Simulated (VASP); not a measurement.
# In2Au (Fm-3m) in VASP: notebook, part 2 of 2

VASP 6.6.1.

## (3) Single point, r2SCAN

This run uses another cell than the first one, of 23.19 Å³/atom, 1.021 times its volume.

Contents of POSCAR:

```
In2Au
1.0
    0.0000000000      3.2642436700      3.2642436700
    3.2642436700      0.0000000000      3.2642436700
    3.2642436700      3.2642436700      0.0000000000
In Au
2 1
Direct
    0.2500000000      0.2500000000      0.2500000000
    0.7500000000      0.7500000000      0.7500000000
    0.0000000000      0.0000000000      0.0000000000
```

Contents of INCAR.step1:

```
PREC     = Accurate       # precision mode
ENCUT    = 520            # plane-wave cutoff, eV
ISMEAR   = -1             # smearing method
SIGMA    = 0.1            # smearing width, eV
LREAL    = False          # projectors in reciprocal space
LASPH    = True           # aspherical terms in the spheres
NELM     = 60             # most SCF steps
NBANDS   = 26             # bands
GGA      = PE             # functional
ALGO     = Normal         # electronic algorithm
EDIFF    = 1E-4           # SCF threshold, eV
LWAVE    = True           # write WAVECAR
LCHARG   = False          # write CHGCAR
```

Contents of INCAR.step2:

```
PREC     = Accurate       # precision mode
ENCUT    = 520            # plane-wave cutoff, eV
EDIFF    = 1E-7           # SCF threshold, eV
ISMEAR   = -1             # smearing method
SIGMA    = 0.1            # smearing width, eV
LREAL    = False          # projectors in reciprocal space
LASPH    = True           # aspherical terms in the spheres
NELM     = 60             # most SCF steps
ALGO     = Normal         # electronic algorithm
ISIF     = 2              # what is computed and relaxed
LWAVE    = False          # write WAVECAR
LCHARG   = False          # write CHGCAR
METAGGA  = R2SCAN         # meta-GGA
LMIXTAU  = True         
NBANDS   = 26             # bands
ISTART   = 1
```

Contents of KPOINTS:

```
Automatic mesh
0
Gamma
  9 9 9
```

Potentials or basis: VASP PAW PBE potentials, release 64 (In_d, Au).

Run with:

```sh
> cat potpaw_PBE.64/In_d/POTCAR potpaw_PBE.64/Au/POTCAR > POTCAR
> cp INCAR.step1 INCAR
> mpirun -np 1 vasp_std > vasp.out
> cp INCAR.step2 INCAR
> mpirun -np 1 vasp_std > vasp.out
```

OUTCAR:

```text
PREC = Accurate
   ENCUT = 520
   EDIFF = 1E-7
   ISMEAR = -1
   LREAL = False
   LASPH = True
   NELM = 60
   ISIF = 2
   METAGGA = R2SCAN
   ISTART = 1

 ion  position               nearest neighbor table
   1  0.250  0.250  0.250-   3 2.83   3 2.83   3 2.83   3 2.83   2 3.26   2 3.26   2 3.26   2 3.26
                             2 3.26   2 3.26
   2  0.750  0.750  0.750-   3 2.83   3 2.83   3 2.83   3 2.83   1 3.26   1 3.26   1 3.26   1 3.26
                             1 3.26   1 3.26
   3  0.000  0.000  0.000-   2 2.83   2 2.83   2 2.83   1 2.83   2 2.83   1 2.83   1 2.83   1 2.83

  LATTYP: Found a face centered cubic cell.
 ALAT       =     6.5284873400

  Lattice vectors:

 A1 = (   0.0000000000,   3.2642436700,   3.2642436700)
 A2 = (   3.2642436700,   0.0000000000,   3.2642436700)
 A3 = (   3.2642436700,   3.2642436700,   0.0000000000)

Analysis of symmetry for initial positions (statically):
=====================================================================
 Subroutine PRICEL returns:
 Original cell was already a primitive cell.

 Routine SETGRP: Setting up the symmetry group for a
 face centered cubic supercell.

 Subroutine GETGRP returns: Found 48 space group operations
 (whereof 48 operations were pure point group operations)
 out of a pool of 48 trial point group operations.

The static configuration has the point symmetry O_h .

Analysis of symmetry for dynamics (positions and initial velocities):
=====================================================================
 Subroutine PRICEL returns:
 Original cell was already a primitive cell.

 Routine SETGRP: Setting up the symmetry group for a
 face centered cubic supercell.

 Subroutine GETGRP returns: Found 48 space group operations
 (whereof 48 operations were pure point group operations)
 out of a pool of 48 trial point group operations.

The dynamic configuration has the point symmetry O_h .

[... 114 lines left out ...]
   EFERMI =   0.00;   METHOD = LEGACY
   ISMEAR =    -1;   SIGMA  =   0.10  broadening in eV -4-tet -1-fermi 0-gaus
   EFERMI_NEDOS =   21; number of points for ismear=-14 and -15
   IALGO  =     38    algorithm
   IMIX   =      4    mixing-type and parameters
     AMIX     =   0.40;   BMIX     =  1.00
     AMIX_MAG =   1.60;   BMIX_MAG =  1.00
  volume/ion in A,a.u.               =      23.19       156.48
  Fermi-wavevector in a.u.,A,eV,Ry     =   1.326425  2.506581 23.938150  1.759404
  Thomas-Fermi vector in A             =   2.455813
   LORBIT       =      0    0 simple, 1 ext, 2 COOP (PROOUT), +10 PAW based schemes
   METAGGA = R2SCAN    functional components
   LHFCALC =     F    Hartree Fock is set to
   AEXX    =    0.0000 exact exchange contribution
   IVDW    =     0    specifies the selected vdW correction
   LEPSILON=     F    determine dielectric tensor
   LRPA    =     F    only Hartree local field effects (RPA)
 non-spin polarized calculation
  energy-cutoff  :      520.00
  volume of cell :       69.56
 maximum number of plane-waves:      1893
   NGX = 17   NGY = 17   NGZ = 17

 number of electron      36.9999991 magnetization

 Free energy of the ion-electron system (eV)
  ---------------------------------------------------
  ext. energy  EPLUGINS =         0.00000000
  ---------------------------------------------------
  free energy    TOTEN  =       -96.68785604 eV

  energy without entropy =      -96.65498942  energy(sigma->0) =      -96.67142273

 E-fermi :   8.0247     XC(G=0): -11.5455

 val. band max:        7.9792156443   @ k =   0.2222   0.2222   0.0000
 cond. band min:       8.0350839019   @ k =   0.2222   0.2222   0.0000
 fundamental gap:      0.0558682576
 Fermi energy:         8.0246874992

 k-point     1 :       0.0000    0.0000    0.0000
  band No.  band energies     occupation
      1      -7.5865      2.00000
      2      -7.5865      2.00000
      3      -7.4301      2.00000
      4      -7.4301      2.00000
      5      -7.4301      2.00000
      6      -7.1481      2.00000
[... 685 lines left out ...]
     25      18.8227      0.00000
     26      18.8554      0.00000

 [... further k-points ...]

------------------------ aborting loop because EDIFF is reached ----------------------------------------

  FORCE on cell =-STRESS in cart. coord.  units (eV):
  Direction    XX          YY          ZZ          XY          YZ          ZX
  --------------------------------------------------------------------------------------
  -------------------------------------------------------------------------------------
  Total        0.7178266      0.7178266      0.7178266      0.0000000     -0.0000000      0.0000000
  in kB       16.5330299     16.5330299     16.5330299      0.0000000     -0.0000000      0.0000000
  external PRESSURE =      16.5330299 kB  Pullay stress =       0.0000000 kB

 VOLUME and BASIS-vectors are now :
 -----------------------------------------------------------------------------
  energy-cutoff  :      520.00
  volume of cell :       69.56
      direct lattice vectors                 reciprocal lattice vectors
     0.000000000  3.264243670  3.264243670    -0.153174839  0.153174839  0.153174839
     3.264243670  0.000000000  3.264243670     0.153174839 -0.153174839  0.153174839
     3.264243670  3.264243670  0.000000000     0.153174839  0.153174839 -0.153174839

 POSITION                                       TOTAL-FORCE (eV/Angst)
 -----------------------------------------------------------------------------------
      1.63212      1.63212      1.63212         0.000000      0.000000      0.000000
      4.89637      4.89637      4.89637        -0.000000     -0.000000     -0.000000
      0.00000      0.00000      0.00000        -0.000000      0.000000     -0.000000
 -----------------------------------------------------------------------------------
    total drift:                                0.000000      0.000000      0.000000

  FREE ENERGIE OF THE ION-ELECTRON SYSTEM (eV)
  ---------------------------------------------------
  free  energy   TOTEN  =       -96.6878560423 eV

  energy  without entropy=      -96.6549894157  energy(sigma->0) =      -96.67142273
```

Run time: 3.5 min. Hardware: 1 thread of Intel Xeon 6975P-C, shared host; peak memory 0.25 GiB.

Results:

```
Free energy : -96.6879 eV
Pressure    : 1.7 GPa
```

Caveat: the PAW data sets were made with another functional, which shifts forces and pressure a little; spin-orbit coupling is left out, which moves the levels of the heavy elements.

## (4) Single point, r2SCAN

This run uses another cell than the first one, of 23.66 Å³/atom, 1.042 times its volume.

Contents of POSCAR:

```
In2Au
1.0
    0.0000000000      3.2863000400      3.2863000400
    3.2863000400      0.0000000000      3.2863000400
    3.2863000400      3.2863000400      0.0000000000
In Au
2 1
Direct
    0.2500000000      0.2500000000      0.2500000000
    0.7500000000      0.7500000000      0.7500000000
    0.0000000000      0.0000000000      0.0000000000
```

Contents of INCAR.step1:

```
  ALGO = Normal
  EDIFF = 1E-4
  ENCUT = 520
  GGA = PE
  ISMEAR = -1
  LASPH = T
  LCHARG = F
  LREAL = F
  LWAVE = T
  NBANDS = 26
  NELM = 60
  PREC = Accurate
  SIGMA = 0.1
```

Contents of INCAR.step2:

```
  ALGO = Normal
  EDIFF = 1E-6
  ENCUT = 520
  ISIF = 2
  ISMEAR = -1
  ISTART = 1
  LASPH = T
  LCHARG = F
  LMIXTAU = T
  LREAL = F
  LWAVE = F
  METAGGA = R2SCAN
  NBANDS = 26
  NELM = 60
  PREC = Accurate
  SIGMA = 0.1
```

Contents of KPOINTS:

```
k-points
0
Gamma
  9 9 9
```

Run with:

```sh
> cat potpaw_PBE.64/In_d/POTCAR potpaw_PBE.64/Au/POTCAR > POTCAR
> cp INCAR.step1 INCAR
> mpirun -np 1 vasp_std > vasp.out
> cp INCAR.step2 INCAR
> mpirun -np 1 vasp_std > vasp.out
```

Run time: 3.2 min. Hardware: 1 thread of Intel Xeon 6975P-C, shared host; peak memory 0.25 GiB.

The run converged. Its results:

```
Free energy : -96.6965 eV
Pressure    : 0.2 GPa
```

Levels at points of the mesh, in eV from the Fermi level:
| k point | band 15 | band 16 | band 17 | band 18 | band 19 | band 20 | band 21 | band 22 |
| --- | --- | --- | --- | --- | --- | --- | --- | --- |
| (0.00, 0.00, 0.00) | -5.07 | -5.07 | 0.36 | 3.06 | 3.06 | 3.06 | 3.69 | 3.69 |

Caveat: the PAW data sets were made with another functional, which shifts forces and pressure a little; spin-orbit coupling is left out, which moves the levels of the heavy elements.

## (5) Overview

| cell | gap on the mesh (eV) | pressure (GPa) |
| --- | --- | --- |
| a = 4.585 Å, angles 60.0°, 3 atoms | none | 3.4 |
| a = 4.616 Å, angles 60.0°, 3 atoms | none | 1.7 |
| a = 4.648 Å, angles 60.0°, 3 atoms | none | 0.2 |

Alike in all rows: task single point; level r2SCAN; potentials or basis VASP PAW PBE potentials, release 64 (In_d, Au); no spin polarisation; k mesh 9 × 9 × 9; cutoff (eV) 520; smearing fermi-dirac 0.1 eV.

Caveats: the PAW data sets were made with another functional, which shifts forces and pressure a little; spin-orbit coupling is left out, which moves the levels of the heavy elements.

Total energies depend on the potentials used, so only differences within one code and one set of settings carry meaning.
